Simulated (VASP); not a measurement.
# KRbBr2: structure and properties in VASP, part 2 of 3

Wanted: the relaxed cell of KRbBr2 and its properties. The cell is invented: it takes the structure of a Materials Project entry for KRbCl2 (space group 166 there), with some of its atoms replaced by other elements, volume scaled by an estimate. It may not be a known or stable phase.

VASP 6.6.1; PBEsol; plane waves and PAW (Rb_sv, Br, K_sv); invented cell.

So far, gap on the k-mesh (eV): step 2 (rough relaxation of the start cell) 4.26. The relaxed cell has a = 4.733, c = 23.256 Å (conventional setting).

## (3) Full relaxation (PBEsol)

Properties are meant for the cell that this level of theory prefers, so cell and atoms are relaxed first (ISIF = 3) until forces and stress are small; EDIFFG sets the threshold.

File INCAR:

```
SYSTEM = KRbBr2
PREC = Accurate
ENCUT = 400
EDIFF = 1E-06
NELM = 100
ISMEAR = 0
SIGMA = 0.05
LREAL = .FALSE.
ALGO = Normal
GGA = PS
NBANDS = 22
LORBIT = 11
LWAVE = .FALSE.
LCHARG = .FALSE.
KPAR = 2
IBRION = 2
NSW = 60
ISIF = 3
EDIFFG = -0.01
```

File POSCAR:

```
KRbBr2
1.0
    2.3665265569      1.3663149057      7.7519669447
   -2.3665265569      1.3663149057      7.7519669447
    0.0000000000     -2.7326298115      7.7519669447
Rb Br K
1 2 1
Direct
    0.5000000000      0.5000000000      0.5000000000
    0.7459465853      0.7459465853      0.7459465853
    0.2540534147      0.2540534147      0.2540534147
    0.0000000000      0.0000000000      0.0000000000
```

File KPOINTS:

```
Automatic mesh
0
Gamma
6 6 6
0 0 0
```

The projector-augmented-wave data sets are Rb_sv, Br and K_sv (PBE family, release 64).

Started as:

```sh
mpirun -np 2 vasp_std
```

The program printed:

```text
[banner, memory and clock lines left out]
running    2 mpi-ranks, on    1 nodes
 distrk:  each k-point on    1 cores,    2 groups
 distr:  one band on    1 cores,    1 groups

 POSCAR found type information on POSCAR RbBrK
 POSCAR found :  3 types and       4 ions
 [... a notice as in an earlier step ...]

 LDA part: xc-table for (Slater+PW92), standard interpolation
 POSCAR, INCAR and KPOINTS ok, starting setup
 FFT: planning ... GRIDC
 FFT: planning ... GRID_SOFT
 FFT: planning ... GRID
 WAVECAR not read
 entering main loop
       N       E                     dE             d eps       ncg     rms          rms(c)
DAV:   1     0.193694939779E+03    0.19369E+03   -0.11942E+04  1408   0.102E+03
DAV:   2     0.162509989572E+01   -0.19207E+03   -0.18374E+03  1944   0.242E+02
DAV:   3    -0.128881715487E+02   -0.14513E+02   -0.14455E+02  2248   0.640E+01
DAV:   4    -0.131667553342E+02   -0.27858E+00   -0.27808E+00  1972   0.864E+00
DAV:   5    -0.131746131365E+02   -0.78578E-02   -0.78572E-02  2016   0.122E+00    0.419E+00
DAV:   6    -0.128169901517E+02    0.35762E+00   -0.60562E-01  1714   0.308E+00    0.300E+00
DAV:   7    -0.127878334985E+02    0.29157E-01   -0.31380E-01  1738   0.233E+00    0.141E+00
DAV:   8    -0.128042022328E+02   -0.16369E-01   -0.48009E-02  2000   0.107E+00    0.191E-01
DAV:   9    -0.128047343898E+02   -0.53216E-03   -0.16754E-03  1830   0.195E-01    0.111E-01
DAV:  10    -0.128060657858E+02   -0.13314E-02   -0.17906E-03  1720   0.218E-01    0.256E-02
DAV:  11    -0.128060777117E+02   -0.11926E-04   -0.46177E-05  2234   0.325E-02    0.119E-02
DAV:  12    -0.128060943385E+02   -0.16627E-04   -0.13776E-05  1732   0.208E-02    0.351E-03
DAV:  13    -0.128060964409E+02   -0.21025E-05   -0.20491E-06  1530   0.709E-03    0.239E-03
DAV:  14    -0.128060968927E+02   -0.45175E-06   -0.81711E-07  1316   0.537E-03
   1 F= -.12806097E+02 E0= -.12806097E+02  d E =-.128061E+02
 curvature:   0.00 expect dE= 0.000E+00 dE for cont linesearch  0.000E+00
 trial: gam= 0.00000 g(F)=  0.846E-05 g(S)=  0.102E-05 ort = 0.000E+00 (trialstep = 0.100E+01)
 search vector abs. value=  0.948E-05
 reached required accuracy - stopping structural energy minimisation
```

The job ended after 3.4 min (2 MPI ranks of AMD EPYC 7571, shared host; peak memory 0.81 GiB).

Parts of OUTCAR (step 3):

```text
  LATTYP: Found a trigonal (rhomboedric) cell.
 ALAT       =     8.2195046005
 COS(alpha) =     0.8342087724

The static configuration has the point symmetry D_3d.

 Found     32 irreducible k-points:

   k-points           NKPTS =     32   k-points in BZ     NKDIM =     32   number of bands    NBANDS=     22

   dimension x,y,z NGX =    54 NGY =   54 NGZ =   54
   dimension x,y,z NGXF=   108 NGYF=  108 NGZF=  108

   ENCUT  =  400.0 eV  29.40 Ry    5.42 a.u.  13.40 13.40 13.40*2*pi/ulx,y,z

   NELECT =      32.0000    total number of electrons

 E-fermi :  -1.5723

 k-point     1 :       0.0000    0.0000    0.0000
  band No.  band energies     occupation
    ...
     12      -2.1424      2.00000
     13      -2.1424      2.00000
     14      -1.7804      2.00000
     15      -1.7804      2.00000
     16      -1.7749      2.00000
     17       2.4806      0.00000
     18       4.7893      0.00000
     19       5.4006      0.00000
     20       5.5775      0.00000
     21       5.5775      0.00000
    ...

 k-point     2 :       0.1667    0.0000    0.0000
  band No.  band energies     occupation
    ...
     12      -2.1833      2.00000
     13      -2.1410      2.00000
     14      -2.1219      2.00000
     15      -1.8534      2.00000
     16      -1.8425      2.00000
     17       3.0790      0.00000
     18       4.9368      0.00000
     19       5.2493      0.00000
     20       5.7020      0.00000
     21       6.0158      0.00000
    ...

  Total        0.0009285      0.0009285     -0.0090979      0.0000000      0.0000000      0.0000000
  in kB        0.0098914      0.0098914     -0.0969230      0.0000000      0.0000000      0.0000000
  external PRESSURE =      -0.0257134 kB  Pullay stress =       0.0000000 kB

 POSITION                                       TOTAL-FORCE (eV/Angst)
 -----------------------------------------------------------------------------------
      0.00000     -0.00000     11.62795         0.000000     -0.000000      0.000000
      0.00000     -0.00000     17.34766        -0.000000     -0.000000      0.009366
      0.00000     -0.00000      5.90824        -0.000000      0.000000     -0.009366
      0.00000      0.00000      0.00000        -0.000000     -0.000000      0.000000
 -----------------------------------------------------------------------------------
    total drift:                                0.000000      0.000000      0.000000

  FREE ENERGIE OF THE ION-ELECTRON SYSTEM (eV)
  ---------------------------------------------------
  free  energy   TOTEN  =       -12.8060968927 eV

  energy  without entropy=      -12.8060968927  energy(sigma->0) =      -12.80609689

 total charge
# of ion       s       p       d       tot
------------------------------------------
    1        1.939   5.354   0.025   7.318
    2        1.592   3.282   0.001   4.875
    3        1.592   3.282   0.001   4.875
    4        1.956   5.566   0.025   7.547
--------------------------------------------------
tot          7.079  17.483   0.052  24.614

[... 3 parts as in an earlier step ...]

[... 7 further parts left out ...]
```

Little changed from the start: no atom moved by 0.005 Å and no cell edge by 0.1 %.

This step gave:

```yaml
irreducible_k_points: 32
free_energy_toten: -12.81 eV
fermi_energy: -1.572 eV
pressure: -0.002571 GPa
scf_cycles_over_all_ionic_steps: 14
```

It ends with a largest force of 0.009 eV/Å and a pressure of 0.00 GPa.

## (4) Density, ELF and potential (PBEsol)

A single point on the relaxed cell gives a clean self-consistent state, with density, ELF and potential written out.

Changes to INCAR since step 3:

```diff
@@ -13,7 +13,5 @@
 LWAVE = .FALSE.
-LCHARG = .FALSE.
-KPAR = 2
-IBRION = 2
-NSW = 60
-ISIF = 3
-EDIFFG = -0.01
+LCHARG = .TRUE.
+ISIF = 2
+LELF = .TRUE.
+LVHAR = .TRUE.
```

POSCAR is that of step 3.

KPOINTS is that of step 3.

Started as:

```sh
mpirun -np 2 vasp_std
```

The program printed:

```text
[banner, memory and clock lines left out]
running    2 mpi-ranks, on    1 nodes
 distrk:  each k-point on    2 cores,    1 groups
 distr:  one band on    1 cores,    2 groups

 POSCAR found type information on POSCAR RbBrK
 POSCAR found :  3 types and       4 ions
 [... a notice as in an earlier step ...]

 LDA part: xc-table for (Slater+PW92), standard interpolation
 POSCAR, INCAR and KPOINTS ok, starting setup
 FFT: planning ... GRIDC
 FFT: planning ... GRID_SOFT
 FFT: planning ... GRID
 WAVECAR not read
 entering main loop
       N       E                     dE             d eps       ncg     rms          rms(c)
[... 1 cycle as in an earlier step ...]
DAV:   2     0.162509989565E+01   -0.19207E+03   -0.18374E+03  1944   0.242E+02
[... 4 cycles as in an earlier step ...]
DAV:   7    -0.127878334986E+02    0.29157E-01   -0.31380E-01  1738   0.233E+00    0.141E+00
DAV:   8    -0.128042022329E+02   -0.16369E-01   -0.48009E-02  2000   0.107E+00    0.191E-01
[... 1 cycle as in an earlier step ...]
DAV:  10    -0.128060657859E+02   -0.13314E-02   -0.17906E-03  1720   0.218E-01    0.256E-02
DAV:  11    -0.128060777118E+02   -0.11926E-04   -0.46177E-05  2234   0.325E-02    0.119E-02
[... 1 cycle as in an earlier step ...]
DAV:  13    -0.128060964410E+02   -0.21025E-05   -0.20491E-06  1530   0.709E-03    0.239E-03
DAV:  14    -0.128060968926E+02   -0.45165E-06   -0.81711E-07  1316   0.537E-03
   1 F= -.12806097E+02 E0= -.12806097E+02  d E =-.175932E-10
```

The job ended after 3.8 min (2 MPI ranks; peak memory 0.55 GiB; 7.4 min of CPU time).

Parts of OUTCAR (step 4):

```text
The static configuration has the point symmetry D_3d.

 Found     32 irreducible k-points:

   NELECT =      32.0000    total number of electrons

 E-fermi :  -1.5723

  Total        0.0009285      0.0009285     -0.0090979      0.0000000      0.0000000      0.0000000
  in kB        0.0098913      0.0098913     -0.0969229      0.0000000      0.0000000      0.0000000
  external PRESSURE =      -0.0257134 kB  Pullay stress =       0.0000000 kB

 POSITION                                       TOTAL-FORCE (eV/Angst)
 -----------------------------------------------------------------------------------
      0.00000     -0.00000     11.62795         0.000000      0.000000      0.000000
      0.00000     -0.00000     17.34766         0.000000     -0.000000      0.009366
      0.00000     -0.00000      5.90824         0.000000      0.000000     -0.009366
      0.00000      0.00000      0.00000         0.000000     -0.000000      0.000000
 -----------------------------------------------------------------------------------
    total drift:                                0.000000      0.000000      0.000000

  FREE ENERGIE OF THE ION-ELECTRON SYSTEM (eV)
  ---------------------------------------------------
  free  energy   TOTEN  =       -12.8060968926 eV

  energy  without entropy=      -12.8060968926  energy(sigma->0) =      -12.80609689

[... 16 parts as in an earlier step ...]
```

This step gave:

```
SCF cycles : 14
```

Valence electrons inside each PAW sphere by angular momentum. Sphere charges, by row:

```
atom  s (e)  p (e)  d (e)  tot (e)
 Rb1  1.939  5.354  0.025    7.318
 Br2  1.592  3.282  0.001    4.875
 Br3  1.592  3.282  0.001    4.875
  K4  1.956  5.566  0.025    7.547
```

Valence density in the ac plane of the conventional cell at fractional y = 0.000, with atoms of Rb and Br and K within 0.2 Å of it. It is the smooth field of the valence electrons, not physical close to the nuclei.

Ten steps, logarithmic in the rise over the least value, from '0' (0.0 e/Å³) to '9' (3.2 e/Å³), each cell a mean:
```
98631111112579
21112233321112
00011233221000
00001222210000
43221122111234
67653100124676
67653100124676
43321111111234
00001122210000
00012333321000
43211223221234
88742100013688
88642111113578
32112233321122
00012233321000
00001122110000
54321111112345
57753100124676
67642100123567
32211122211123
00001222210000
00012233321000
33212233321123
99741111112589
```
Columns run along a (4.7 Å), rows up along c (23.3 Å), edges of the conventional cell, whose origin can differ from the input's. Atoms in or near the plane, at fractional coordinates: Rb at (0.00, 0.50), Br at (0.00, 0.75), Br at (0.00, 0.25), K at (0.00, 0.00).

Electrostatic potential energy in the ac plane of the conventional cell at fractional y = 0.000, with atoms of Rb and Br and K within 0.2 Å of it. With pseudopotentials it is smooth inside the atoms' cores, unlike the true potential.

Ten even steps from '_' (-35 eV) to '@' (6 eV), each cell a mean:
```
++**##%%@@@@@@@@@@@@@@%%**++
@@@@@@@@@@@@@@@@@@@@@@@@@@@@
@@@@@@@@@@@@@@@@@@@@@@@@@@@@
@@@@@@@@@@@@@@@@@@@@@@@@@@@@
@@@@@@@@@@@@@@@@@@@@@@@@@@@@
__..++@@@@@@@@@@@@@@@@##--..
__..++@@@@@@@@@@@@@@@@##::..
@@@@@@@@@@@@@@@@@@@@@@@@@@@@
@@@@@@@@@@@@@@@@@@@@@@@@@@@@
@@@@@@@@@@@@@@@@@@@@@@@@@@@@
%%%%@@@@@@@@@@@@@@@@@@@@@@%%
--==**%%@@@@@@@@@@@@%%##++==
==++##%%@@@@@@@@@@@@%%##**++
@@@@@@@@@@@@@@@@@@@@@@@@@@@@
@@@@@@@@@@@@@@@@@@@@@@@@@@@@
@@@@@@@@@@@@@@@@@@@@@@@@@@@@
%%@@@@@@@@@@@@@@@@@@@@@@@@%%
____==%%@@@@@@@@@@@@@@##..__
::--**@@@@@@@@@@@@@@@@%%==::
@@@@@@@@@@@@@@@@@@@@@@@@@@@@
@@@@@@@@@@@@@@@@@@@@@@@@@@@@
@@@@@@@@@@@@@@@@@@@@@@@@@@@@
%%@@@@@@@@@@@@@@@@@@@@@@@@%%
++++##%%@@@@@@@@@@@@@@##**++
```
Columns run along a (4.7 Å; values clipped at the 3rd and 97th percentile), rows up along c (23.3 Å), edges of the conventional cell, whose origin can differ from the input's. Atoms in or near the plane, at fractional coordinates: Rb at (0.00, 0.50), Br at (0.00, 0.75), Br at (0.00, 0.25), K at (0.00, 0.00).

ELF in the ac plane of the conventional cell at fractional y = 0.000, with atoms of Rb and Br and K within 0.2 Å of it. It is the smooth field of the valence electrons, not physical close to the nuclei.

Ten even steps from '0' (0.01) to '9' (0.87), each cell a mean:
```
78730122201588
11014678752001
00012344432000
00000011100000
76420012101357
89986200047998
89996200047998
76520000001467
00000000000000
00024667653100
43202467631124
79961001004898
89851011103798
32113577641012
00013555542000
10000000000001
88631000002578
79997200158998
99984100036999
65310122100245
00000011100000
00013455542100
32113677741012
78840011101687
```
Columns run along a (4.7 Å), rows up along c (23.3 Å), edges of the conventional cell, whose origin can differ from the input's. Atoms in or near the plane, at fractional coordinates: Rb at (0.00, 0.50), Br at (0.00, 0.75), Br at (0.00, 0.25), K at (0.00, 0.00).

In this run the pressure is 0.00 GPa, small enough to go on.

(Part 2 of 3 ends here.)

[Lines on the potential files, build, host, timing and source positions are cut from VASP's logs without a mark.]

[Logs are printed without paths, hosts, clocks, repeated set-up lines and the standing remarks that a program may print on its own settings, such as how far it seeks lower states.]

[Hosts, paths, dates, database ids (printed as entryN), source tags and the programs' standing remarks are cut or masked in the printed files.]

[A measured line is paired with the nearest computed mode of its activity, which favours agreement.]

[In band tables of VASP the shares of atoms and orbitals are scaled to a sum of 1 inside the atoms' spheres.]
